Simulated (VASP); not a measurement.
# Sb3Au (Im-3m) in VASP: single point with r2SCAN

Aim: the single point of Sb3Au with r2SCAN.

All numbers are computed with VASP 6.6.1; they aren't measurements. Logs are shortened: lines on timing, memory, paths and dates and some standing lists are left out, and cuts for length are marked.

## 1. The cell of the first run

It takes space group Im-3m (No. 229, cubic). The conventional cell has a = 6.080 Å, b = 6.080 Å, c = 6.080 Å, α = 90.00°, β = 90.00°, γ = 90.00°. Sb (site symmetry 4/mmm) has 4 Sb at 3.04 Å and 2 Au at 3.04 Å within 4.0 Å. Au (site symmetry m-3m) has 6 Sb at 3.04 Å within 4.0 Å.

## 2. Single point, r2SCAN

Input file POSCAR:

```
Sb3Au
1.0
   -3.0400000000      3.0400000000      3.0400000000
    3.0400000000     -3.0400000000      3.0400000000
    3.0400000000      3.0400000000     -3.0400000000
Sb Au
3 1
Direct
    0.0000000000      0.5000000000      0.5000000000
    0.5000000000      0.0000000000      0.5000000000
    0.5000000000      0.5000000000      0.0000000000
    0.0000000000      0.0000000000      0.0000000000
```

Input file INCAR.step1:

```
SYSTEM = Sb3Au
PREC     = Accurate       ! precision mode
ENCUT    = 550            ! plane-wave cutoff, eV
ISMEAR   = 0              ! smearing method
SIGMA    = 0.1            ! smearing width, eV
LREAL    = .False.        ! projectors in reciprocal space
LASPH    = .True.         ! aspherical terms in the spheres
NELM     = 120            ! most SCF steps
NBANDS   = 21             ! bands
GGA      = PE             ! functional
ALGO     = Normal         ! electronic algorithm
EDIFF    = 1E-5           ! SCF threshold, eV
LWAVE    = .True.         ! write WAVECAR
LCHARG   = .False.        ! write CHGCAR
GGA_COMPAT= .False.
```

Input file INCAR.step2:

```
SYSTEM = Sb3Au
PREC     = Accurate       ! precision mode
ENCUT    = 550            ! plane-wave cutoff, eV
EDIFF    = 1E-6           ! SCF threshold, eV
ISMEAR   = 0              ! smearing method
SIGMA    = 0.1            ! smearing width, eV
LREAL    = .False.        ! projectors in reciprocal space
LASPH    = .True.         ! aspherical terms in the spheres
NELM     = 120            ! most SCF steps
ALGO     = Normal         ! electronic algorithm
ISIF     = 2              ! what is computed and relaxed
LWAVE    = .False.        ! write WAVECAR
LCHARG   = .False.        ! write CHGCAR
METAGGA  = R2SCAN         ! meta-GGA
LMIXTAU  = .True.       
NBANDS   = 21             ! bands
ISTART   = 1            
GGA_COMPAT= .False.
```

Input file KPOINTS:

```
Automatic mesh
0
Gamma
  8 8 8
  0.5 0.5 0.5
```

Potentials or basis: VASP PAW PBE potentials, release 64 (Sb, Au).

Command:

```console
$ cat potpaw_PBE.64/Sb/POTCAR potpaw_PBE.64/Au/POTCAR > POTCAR
$ cp INCAR.step1 INCAR
$ mpirun -np 1 vasp_std > vasp.out
$ cp INCAR.step2 INCAR
$ mpirun -np 1 vasp_std > vasp.out
```

OUTCAR:

```text
SYSTEM = Sb3Au
   PREC = Accurate
   ENCUT = 550
   EDIFF = 1E-6
   ISMEAR = 0
   LREAL = .False.
   LASPH = .True.
   NELM = 120
   ISIF = 2
   METAGGA = R2SCAN
   ISTART = 1

 ion  position               nearest neighbor table
   1  0.000  0.500  0.500-   2 3.04   3 3.04   4 3.04   4 3.04   3 3.04   2 3.04
   2  0.500  0.000  0.500-   1 3.04   3 3.04   4 3.04   3 3.04   4 3.04   1 3.04
   3  0.500  0.500  0.000-   1 3.04   2 3.04   4 3.04   2 3.04   1 3.04   4 3.04
   4  0.000  0.000  0.000-   1 3.04   2 3.04   3 3.04   1 3.04   2 3.04   3 3.04

  LATTYP: Found a body centered cubic cell.
 ALAT       =     6.0800000000

  Lattice vectors:

 A1 = (  -3.0400000000,   3.0400000000,   3.0400000000)
 A2 = (   3.0400000000,  -3.0400000000,   3.0400000000)
 A3 = (   3.0400000000,   3.0400000000,  -3.0400000000)

Analysis of symmetry for initial positions (statically):
=====================================================================
 Subroutine PRICEL returns:
 Original cell was already a primitive cell.

 Routine SETGRP: Setting up the symmetry group for a
 body centered cubic supercell.

 Subroutine GETGRP returns: Found 48 space group operations
 (whereof 48 operations were pure point group operations)
 out of a pool of 48 trial point group operations.

The static configuration has the point symmetry O_h .

Analysis of symmetry for dynamics (positions and initial velocities):
=====================================================================
 Subroutine PRICEL returns:
 Original cell was already a primitive cell.

 Routine SETGRP: Setting up the symmetry group for a
 body centered cubic supercell.

 Subroutine GETGRP returns: Found 48 space group operations
 (whereof 48 operations were pure point group operations)
 out of a pool of 48 trial point group operations.

The dynamic configuration has the point symmetry O_h .

 Subroutine INISYM returns: Found 48 space group operations
 (whereof 48 operations are pure point group operations),
 and found     1 'primitive' translations

----------------------------------------------------------------------------------------

                                     Primitive cell

  volume of cell :     112.3779

  direct lattice vectors                    reciprocal lattice vectors
    -3.040000000  3.040000000  3.040000000     0.000000000  0.164473684  0.164473684
     3.040000000 -3.040000000  3.040000000     0.164473684  0.000000000  0.164473684
     3.040000000  3.040000000 -3.040000000     0.164473684  0.164473684  0.000000000

  length of vectors
     5.265434455  5.265434455  5.265434455     0.232600915  0.232600915  0.232600915

  position of ions in fractional coordinates (direct lattice)
     0.000000000  0.500000000  0.500000000
     0.500000000  0.000000000  0.500000000
     0.500000000  0.500000000  0.000000000
     0.000000000  0.000000000  0.000000000

  ion indices of the primitive-cell ions
   primitive index   ion index
                 1           1
                 2           2
                 3           3
                 4           4

----------------------------------------------------------------------------------------

 KPOINTS: Automatic mesh

Automatic generation of k-mesh.
 Grid dimensions read from file:
 generate k-points for:    8    8    8

 Generating k-lattice:

  Cartesian coordinates                     Fractional coordinates (reciprocal lattice)
     0.000000000  0.020559211  0.020559211     0.125000000  0.000000000  0.000000000
     0.020559211  0.000000000  0.020559211     0.000000000  0.125000000  0.000000000
     0.020559211  0.020559211  0.000000000     0.000000000  0.000000000  0.125000000

  Length of vectors
     0.029075114  0.029075114  0.029075114

  Shift w.r.t. Gamma in fractional coordinates (k-lattice)
     0.500000000  0.500000000  0.500000000

 Subroutine IBZKPT returns following result:
 ===========================================

 Found     26 irreducible k-points:

 Following reciprocal coordinates:
            Coordinates               Weight
  0.062500  0.062500  0.062500      8.000000
  0.187500  0.062500  0.062500     24.000000
  0.312500  0.062500  0.062500     24.000000
  0.437500  0.062500  0.062500     12.000000
 -0.062500  0.062500  0.062500      6.000000
  0.187500  0.187500  0.062500     24.000000
[... 16 lines left out ...]
 -0.312500  0.312500  0.312500      6.000000
 -0.437500  0.437500  0.312500     24.000000
 [... further k-points ...]
   k-points           NKPTS =     26   k-points in BZ     NKDIM =     26   number of bands    NBANDS=     21
   number of dos      NEDOS =    301   number of ions     NIONS =      4
   total plane-waves  NPLWV =  64000
   dimension x,y,z NGX =    40 NGY =   40 NGZ =   40
   dimension x,y,z NGXF=    80 NGYF=   80 NGZF=   80
   ions per type =               3   1
   NGX,Y,Z   is equivalent  to a cutoff of  12.63, 12.63, 12.63 a.u.
   NGXF,Y,Z  is equivalent  to a cutoff of  25.26, 25.26, 25.26 a.u.
 SYSTEM =  Sb3Au
   PREC   = accura    normal or accurate (medium, high low for compatibility)
   ISTART =      1    job   : 0-new  1-cont  2-samecut
   ICHARG =      0    charge: 1-file 2-atom 10-const
   ISPIN  =      1    spin polarized calculation?
   LNONCOLLINEAR =      F non collinear calculations
   LSORBIT =      F    spin-orbit coupling
   LASPH  =      T    aspherical Exc in radial PAW
   ENCUT  =  550.0 eV  40.42 Ry    6.36 a.u.  10.07 10.07 10.07*2*pi/ulx,y,z
   NELM   =    120;   NELMIN=  2; NELMDL=  0     # of ELM steps
   EDIFF  = 0.1E-05   stopping-criterion for ELM
   LREAL  =      F    real-space projection
   EDIFFG = 0.1E-04   stopping-criterion for IOM
   NSW    =      0    number of steps for IOM
   IBRION =     -1    ionic relax: 0-MD 1-quasi-New 2-CG
   NFREE  =      0    steps in history (QN), initial steepest desc. (CG)
   ISIF   =      2    stress and relaxation
   ISYM   =      2    0-nonsym 1-usesym 2-fastsym
   POTIM  = 0.5000    time-step for ionic-motion
   TEBEG  =    0.0;   TEEND  =   0.0 temperature during run
   PSTRESS=    0.0 pullay stress
   NELECT =      26.0000    total number of electrons
   NUPDOWN=      -1.0000    fix difference up-down
   EMIN   =  10.00;   EMAX   =-10.00  energy-range for DOS
   EFERMI =   0.00;   METHOD = LEGACY
   ISMEAR =     0;   SIGMA  =   0.10  broadening in eV -4-tet -1-fermi 0-gaus
   EFERMI_NEDOS =   21; number of points for ismear=-14 and -15
   IALGO  =     38    algorithm
   IMIX   =      4    mixing-type and parameters
     AMIX     =   0.40;   BMIX     =  1.00
     AMIX_MAG =   1.60;   BMIX_MAG =  1.00
  volume/ion in A,a.u.               =      28.09       189.59
  Fermi-wavevector in a.u.,A,eV,Ry     =   1.005015  1.899202 13.742623  1.010054
  Thomas-Fermi vector in A             =   2.137667
   LORBIT       =      0    0 simple, 1 ext, 2 COOP (PROOUT), +10 PAW based schemes
   METAGGA = R2SCAN    functional components
   LHFCALC =     F    Hartree Fock is set to
   AEXX    =    0.0000 exact exchange contribution
   IVDW    =     0    specifies the selected vdW correction
   LEPSILON=     F    determine dielectric tensor
   LRPA    =     F    only Hartree local field effects (RPA)
 non-spin polarized calculation
 Gauss-broadening in eV      SIGMA  =   0.10
  energy-cutoff  :      550.00
  volume of cell :      112.38
 maximum number of plane-waves:      3321
   NGX = 21   NGY = 21   NGZ = 21

 number of electron      26.0000002 magnetization

 Free energy of the ion-electron system (eV)
  ---------------------------------------------------
  ext. energy  EPLUGINS =         0.00000000
  ---------------------------------------------------
  free energy    TOTEN  =      -127.28445385 eV

  energy without entropy =     -127.26754411  energy(sigma->0) =     -127.27599898

 E-fermi :   6.6365     XC(G=0): -10.4355

 val. band max:        6.6320756607   @ k =   0.3125   0.1875   0.1875
 cond. band min:       6.6375910846   @ k =   0.3125   0.1875   0.0625
 fundamental gap:      0.0055154238
 Fermi energy:         6.6364573056

 k-point     1 :       0.0625    0.0625    0.0625
  band No.  band energies     occupation
      1      -5.6106      2.00000
      2      -1.3320      2.00000
      3      -1.3320      2.00000
      4       2.3140      2.00000
      5       2.3140      2.00000
      6       2.5810      2.00000
[... 13 lines left out ...]
     20      11.3874      0.00000
     21      11.8038      0.00000

 k-point     2 :       0.1875    0.0625    0.0625
  band No.  band energies     occupation
      1      -5.2691      2.00000
      2      -2.0962      2.00000
      3      -1.4892      2.00000
      4       2.0819      2.00000
      5       2.1222      2.00000
      6       2.3795      2.00000
[... 13 lines left out ...]
     20      12.3026      0.00000
     21      12.7722      0.00000

 k-point     3 :       0.3125    0.0625    0.0625
  band No.  band energies     occupation
      1      -4.7375      2.00000
      2      -2.9616      2.00000
      3      -1.6242      2.00000
      4       1.6418      2.00000
      5       1.8920      2.00000
      6       2.0588      2.00000
[... 13 lines left out ...]
     20      12.9821      0.00000
     21      13.4269      0.00000

 k-point     4 :       0.4375    0.0625    0.0625
  band No.  band energies     occupation
      1      -4.2767      2.00000
      2      -3.5446      2.00000
      3      -1.6751      2.00000
      4       1.4366      2.00000
      5       1.8234      2.00000
      6       1.9448      2.00000
[... 13 lines left out ...]
     20      12.0375      0.00000
     21      13.6019      0.00000

 k-point     5 :      -0.0625    0.0625    0.0625
  band No.  band energies     occupation
      1      -5.7271      2.00000
      2      -1.2582      2.00000
      3      -0.9942      2.00000
      4       2.4011      2.00000
      5       2.4011      2.00000
      6       2.5628      2.00000
[... 13 lines left out ...]
     20      12.0094      0.00000
     21      12.0094      0.00000
[... 382 lines left out ...]
     20      13.2076      0.00000
     21      14.2110      0.00000

 k-point    22 :      -0.4375   -0.4375    0.1875
  band No.  band energies     occupation
      1      -4.0622      2.00000
      2      -3.7359      2.00000
      3      -1.4397      2.00000
      4       1.7471      2.00000
      5       1.8508      2.00000
      6       2.2539      2.00000
[... 13 lines left out ...]
     20      13.8860      0.00000
     21      14.0778      0.00000

 k-point    23 :      -0.3125    0.3125    0.3125
  band No.  band energies     occupation
      1      -4.5375      2.00000
      2      -3.3072      2.00000
      3      -0.9530      2.00000
      4       1.6368      2.00000
      5       1.6368      2.00000
      6       1.8138      2.00000
[... 13 lines left out ...]
     20      13.6276      0.00000
     21      14.1415      0.00000

 k-point    24 :      -0.4375    0.4375    0.3125
  band No.  band energies     occupation
      1      -4.1465      2.00000
      2      -3.6593      2.00000
      3      -1.0695      2.00000
      4       1.5436      2.00000
      5       1.7092      2.00000
      6       2.0551      2.00000
[... 13 lines left out ...]
     20      13.8289      0.00000
     21      14.2124      0.00000

 [... further k-points ...]
[... 5 lines left out ...]
  --------------------------------------------------------------------------------------
  -------------------------------------------------------------------------------------
  Total       -3.4760039     -3.4760039     -3.4760039     -0.0000000      0.0000000      0.0000000
  in kB      -49.5575804    -49.5575804    -49.5575804     -0.0000000      0.0000000      0.0000000
  external PRESSURE =     -49.5575804 kB  Pullay stress =       0.0000000 kB

 VOLUME and BASIS-vectors are now :
 -----------------------------------------------------------------------------
  energy-cutoff  :      550.00
  volume of cell :      112.38
      direct lattice vectors                 reciprocal lattice vectors
    -3.040000000  3.040000000  3.040000000     0.000000000  0.164473684  0.164473684
     3.040000000 -3.040000000  3.040000000     0.164473684  0.000000000  0.164473684
     3.040000000  3.040000000 -3.040000000     0.164473684  0.164473684  0.000000000

 POSITION                                       TOTAL-FORCE (eV/Angst)
 -----------------------------------------------------------------------------------
      3.04000      0.00000      0.00000         0.000000     -0.000000      0.000000
      0.00000      3.04000      0.00000        -0.000000      0.000000     -0.000000
      0.00000      0.00000      3.04000        -0.000000     -0.000000     -0.000000
      0.00000      0.00000      0.00000         0.000000     -0.000000     -0.000000
 -----------------------------------------------------------------------------------
    total drift:                               -0.000000      0.000000      0.000000

  FREE ENERGIE OF THE ION-ELECTRON SYSTEM (eV)
  ---------------------------------------------------
  free  energy   TOTEN  =      -127.2844538528 eV

  energy  without entropy=     -127.2675441129  energy(sigma->0) =     -127.27599898
```

It took 5.9 min on 1 thread of Intel Xeon 8481C, shared host; peak memory 0.29 GiB.

What came out:

```
Free energy            : -127.2845 eV
Pressure               : -5.0 GPa
Band gap on the k mesh : zero (bands 13 and 14 overlap by 2.79 eV)
```

Levels at points of the mesh, in eV from the Fermi level:
```csv
k point,band 11,band 12,band 13,band 14,band 15,band 16
"(0.06, 0.06, 0.06)",-3.03,-2.93,-1.00,-1.00,0.36,4.20
```

Caveat: the cell stands under tension; the PAW data sets were made with another functional, which shifts forces and pressure a little; spin-orbit coupling is left out, which moves the levels of the heavy elements.
